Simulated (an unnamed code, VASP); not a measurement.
# CaF2 (Fluorite) in two plane-wave programs, part 2 of 2

Wanted: the spread between two codes on one cell, functional and k mesh. The cell is a member of a volume series, scaled by 0.985 from a relaxed one, so a pressure remains. Other levels of theory on this material are compared in a session of their own.

VASP 6.6.1 and the unnamed code.

So far. Step 3 (unnamed code: single point, PBE, volume scaled by 0.985): The run ends at a pressure of 0.91 GPa.

## Step 5: unnamed code: single point, BLYP, volume scaled by 0.985

Level of this step: the unnamed code beside VASP: Kohn-Sham DFT, plane waves, BLYP (unnamed code).

A single point gives forces, pressure and levels at one fixed geometry, so differences don't come from the geometry; what else differs is listed under the comparison. The cell compared in this pair holds 42.19 Å³, against 41.37 Å³ for the pair before.

The cell is a member of a volume series, scaled by 0.985 from a relaxed one, so a pressure remains.

File input.yaml:

```yaml
crystal:
  lattice:
    - [0.0, 2.76308059, 2.76308059]
    - [2.76308059, 0.0, 2.76308059]
    - [2.76308059, 2.76308059, 0.0]
  atoms:
    - { symbol: Ca, position: [0.0, 0.0, 0.0] }
    - { symbol: F, position: [0.75, 0.75, 0.75] }
    - { symbol: F, position: [0.25, 0.25, 0.25] }
hamiltonian:
  xc: blyp
  pseudopotentials: { kind: paw }
kpoints:
  mp_grid: { grid: [8, 8, 8] }
scf:
  occupations: { method: gaussian, width: 0.03 }
  n_extra_bands: 4
output:
  forces: true
  stress: true
  eigenvalues: true
```

Command:

```bash
$ dft run input.yaml --threads 2 --pin off --max-ram 4608MiB --backend cpu --events-out ev --progress --plain --runs-dir out
```

Numbers of over 12 decimals in the logs are rounded to 6 here.

What it wrote:

```text
[...]
Crystal: 3 atoms, lattice volume = 42.190 Å³
Basis set: ecut = 420 eV, 869 PW (Γ), exchange–correlation on 54×54×54 points (8 copies of the dense FFT grid, shifted against one another)
Bands: 16, of which v1, the nominal top of the filled ones, is band 12 counted from 1 (11 counted from 0)
Symmetry: 48 space group operations
[...]
k-points: 29 of 512
[...]
P = ⅓ Tr σ = 0.9994 GPa (9.994 kbar)
--- Band table (eV; the first three rows and the last of 29) ---
  k-point 0: bands = [... 8 lower, 1.1710, 2.9066, 2.9066, 2.9066, 10.3461, 12.1900, 12.1900, 14.1020]
  k-point 1: bands = [... 8 lower, 1.2879, 2.7366, 2.8398, 2.8398, 10.7359, 12.2182, 12.2182, 13.9631]
  k-point 2: bands = [... 8 lower, 1.5625, 2.3779, 2.6673, 2.6673, 11.6274, 12.2861, 12.2861, 13.7455]
  k-point 28: bands = [... 8 lower, 2.1590, 2.1590, 2.8950, 3.0698, 11.5222, 12.7205, 12.8918, 12.8918]
[key lines of the parts left out:]
SCF converged after 6 iterations
Free energy (F): -3450.917412 eV
Fermi energy:    6.751221 eV
```

The job ended after 0.74 s (2 threads of Arm Neoverse V2, shared host; peak memory 0.28 GiB).

The run ends at a pressure of 1.00 GPa.

## Step 6: VASP: single point, BLYP, volume scaled by 0.985

The same cell, functional (in two slightly different forms), mesh and smearing now go to VASP, with its own data sets and cutoff.

The input asks for a relaxation, which ended at its first step since no free force or stress exceeded the threshold; so it serves as a single point.

File INCAR:

```
SYSTEM = CaF2
PREC = Accurate
ENCUT = 520
EDIFF = 1E-06
NELM = 100
ISMEAR = 0
SIGMA = 0.03
LREAL = .FALSE.
ALGO = Normal
GGA = B5
ALDAX = 1
AGGAX = 1
AGGAC = 1
ALDAC = 0
NBANDS = 18
LORBIT = 11
LWAVE = .FALSE.
LCHARG = .FALSE.
KPAR = 8
IBRION = 2
NSW = 30
ISIF = 4
EDIFFG = -0.01
```

File POSCAR:

```
CaF2
1.0
    0.0000000000      2.7630805909      2.7630805909
    2.7630805909      0.0000000000      2.7630805909
    2.7630805909      2.7630805909      0.0000000000
Ca F
1 2
Direct
    0.0000000000      0.0000000000      0.0000000000
    0.7500000000      0.7500000000      0.7500000000
    0.2500000000      0.2500000000      0.2500000000
```

File KPOINTS:

```
Automatic mesh
0
Gamma
8 8 8
0 0 0
```

PAW data sets: Ca_sv and F (PBE family, release 64).

Command:

```bash
$ mpirun -np 8 vasp_std
```

What it wrote:

```text
[banner, memory and clock lines left out]
running    8 mpi-ranks, on    1 nodes
[...]
[... a notice as in an earlier step ...]

|                                                                             |
|               ----> ADVICE to this user running VASP <----                  |
|                                                                             |
|     You enforced a specific xc type in the INCAR file but a different       |
|     [... a line on the potential file left out ...]
|     I HOPE YOU KNOW WHAT YOU ARE DOING!                                     |
|                                                                             |

 LDA part: xc-table for (Slater(with rela. corr.)+VWN5), standard interpolation
 POSCAR, INCAR and KPOINTS ok, starting setup
[...]
entering main loop
       N       E                     dE             d eps       ncg     rms          rms(c)
DAV:   1     0.215012224344E+03    0.21501E+03   -0.13639E+04  1044   0.134E+03
DAV:   2    -0.766765700369E+01   -0.22268E+03   -0.21614E+03  1258   0.357E+02
DAV:   3    -0.182777686761E+02   -0.10610E+02   -0.10574E+02  1134   0.843E+01
DAV:   4    -0.186379438677E+02   -0.36018E+00   -0.35974E+00  1740   0.123E+01
[...]
DAV:  10    -0.170095697106E+02   -0.14932E-03   -0.52320E-04  1104   0.207E-01    0.162E-02
DAV:  11    -0.170095728782E+02   -0.31675E-05   -0.24465E-05  1478   0.500E-02    0.103E-02
DAV:  12    -0.170095718845E+02    0.99362E-06   -0.79377E-06  1504   0.276E-02
   1 F= -.17009572E+02 E0= -.17009572E+02  d E =-.170096E+02
[...]
reached required accuracy - stopping structural energy minimisation
```

Hardware: 8 MPI ranks of Intel Xeon Platinum 8375C at 2.90GHz (Ice Lake), shared host.

Parts of OUTCAR (step 6):

```text
  Total        0.3003485      0.3003485      0.3003485      0.0000000      0.0000000      0.0000000
  in kB       11.4057900     11.4057900     11.4057900      0.0000000      0.0000000      0.0000000
  external PRESSURE =      11.4057900 kB  Pullay stress =       0.0000000 kB

 POSITION                                       TOTAL-FORCE (eV/Angst)
 -----------------------------------------------------------------------------------
      0.00000      0.00000      0.00000         0.000000      0.000000      0.000000
      4.14462      4.14462      4.14462        -0.000000     -0.000000      0.000000
      1.38154      1.38154      1.38154        -0.000000      0.000000     -0.000000
 -----------------------------------------------------------------------------------
    total drift:                                0.000000     -0.000000      0.000000

  FREE ENERGIE OF THE ION-ELECTRON SYSTEM (eV)
  ---------------------------------------------------
  free  energy   TOTEN  =       -17.0095718845 eV

  energy  without entropy=      -17.0095718845  energy(sigma->0) =      -17.00957188

[... 2 parts as in an earlier step ...]

[... 2 further parts left out ...]
[key lines of the parts left out:]
E-fermi :  -0.7684
```

## Step 7: Differences

What differs besides the data sets and the points named for the pairs above, as far as they apply: the unnamed code makes its cores anew for this functional, VASP keeps those of its PBE data sets; VASP's log shows a relativistic correction to its local exchange, the unnamed code's none. Total energies have different zeros and are not compared.

Both answers:

```
                                        quantity  unnamed  VASP  difference
                                  pressure (GPa)    1.00   1.14       -0.14
pressure without the unnamed code's Pulay correction (GPa)    0.31   1.14       -0.83
                          gap on the k mesh (eV)   7.190  7.186      +0.004
```

A gap on the mesh is an upper bound, since the band edges may lie between its points. The unnamed code's pressure holds a Pulay correction of 0.69 GPa; VASP's holds none.

## Step 8: Summary of results

| Item | Value |
| --- | --- |
| difference in gap on the k mesh (single point, PBE, volume scaled by 0.985) | 0.022 eV |
| difference in gap on the k mesh (single point, BLYP, volume scaled by 0.985) | 0.0042 eV |

In words: The difference in gap on the k mesh is 0.022 eV (single point, PBE, volume scaled by 0.985), within the 0.08 eV picked in this series as the mark of a large difference. 6 further runs of this series are not shown here. How closely two codes agree says nothing of how well the functional describes the real material.

[Lines on the potential files, build, host, timing and source positions are cut from VASP's logs without a mark.]

[Logs are printed without paths, hosts, clocks, repeated set-up lines and the standing remarks that a program may print on its own settings, such as how far it seeks lower states.]

[Hosts, paths, dates, database ids (printed as entryN), source tags and the programs' standing remarks are cut or masked in the printed files.]
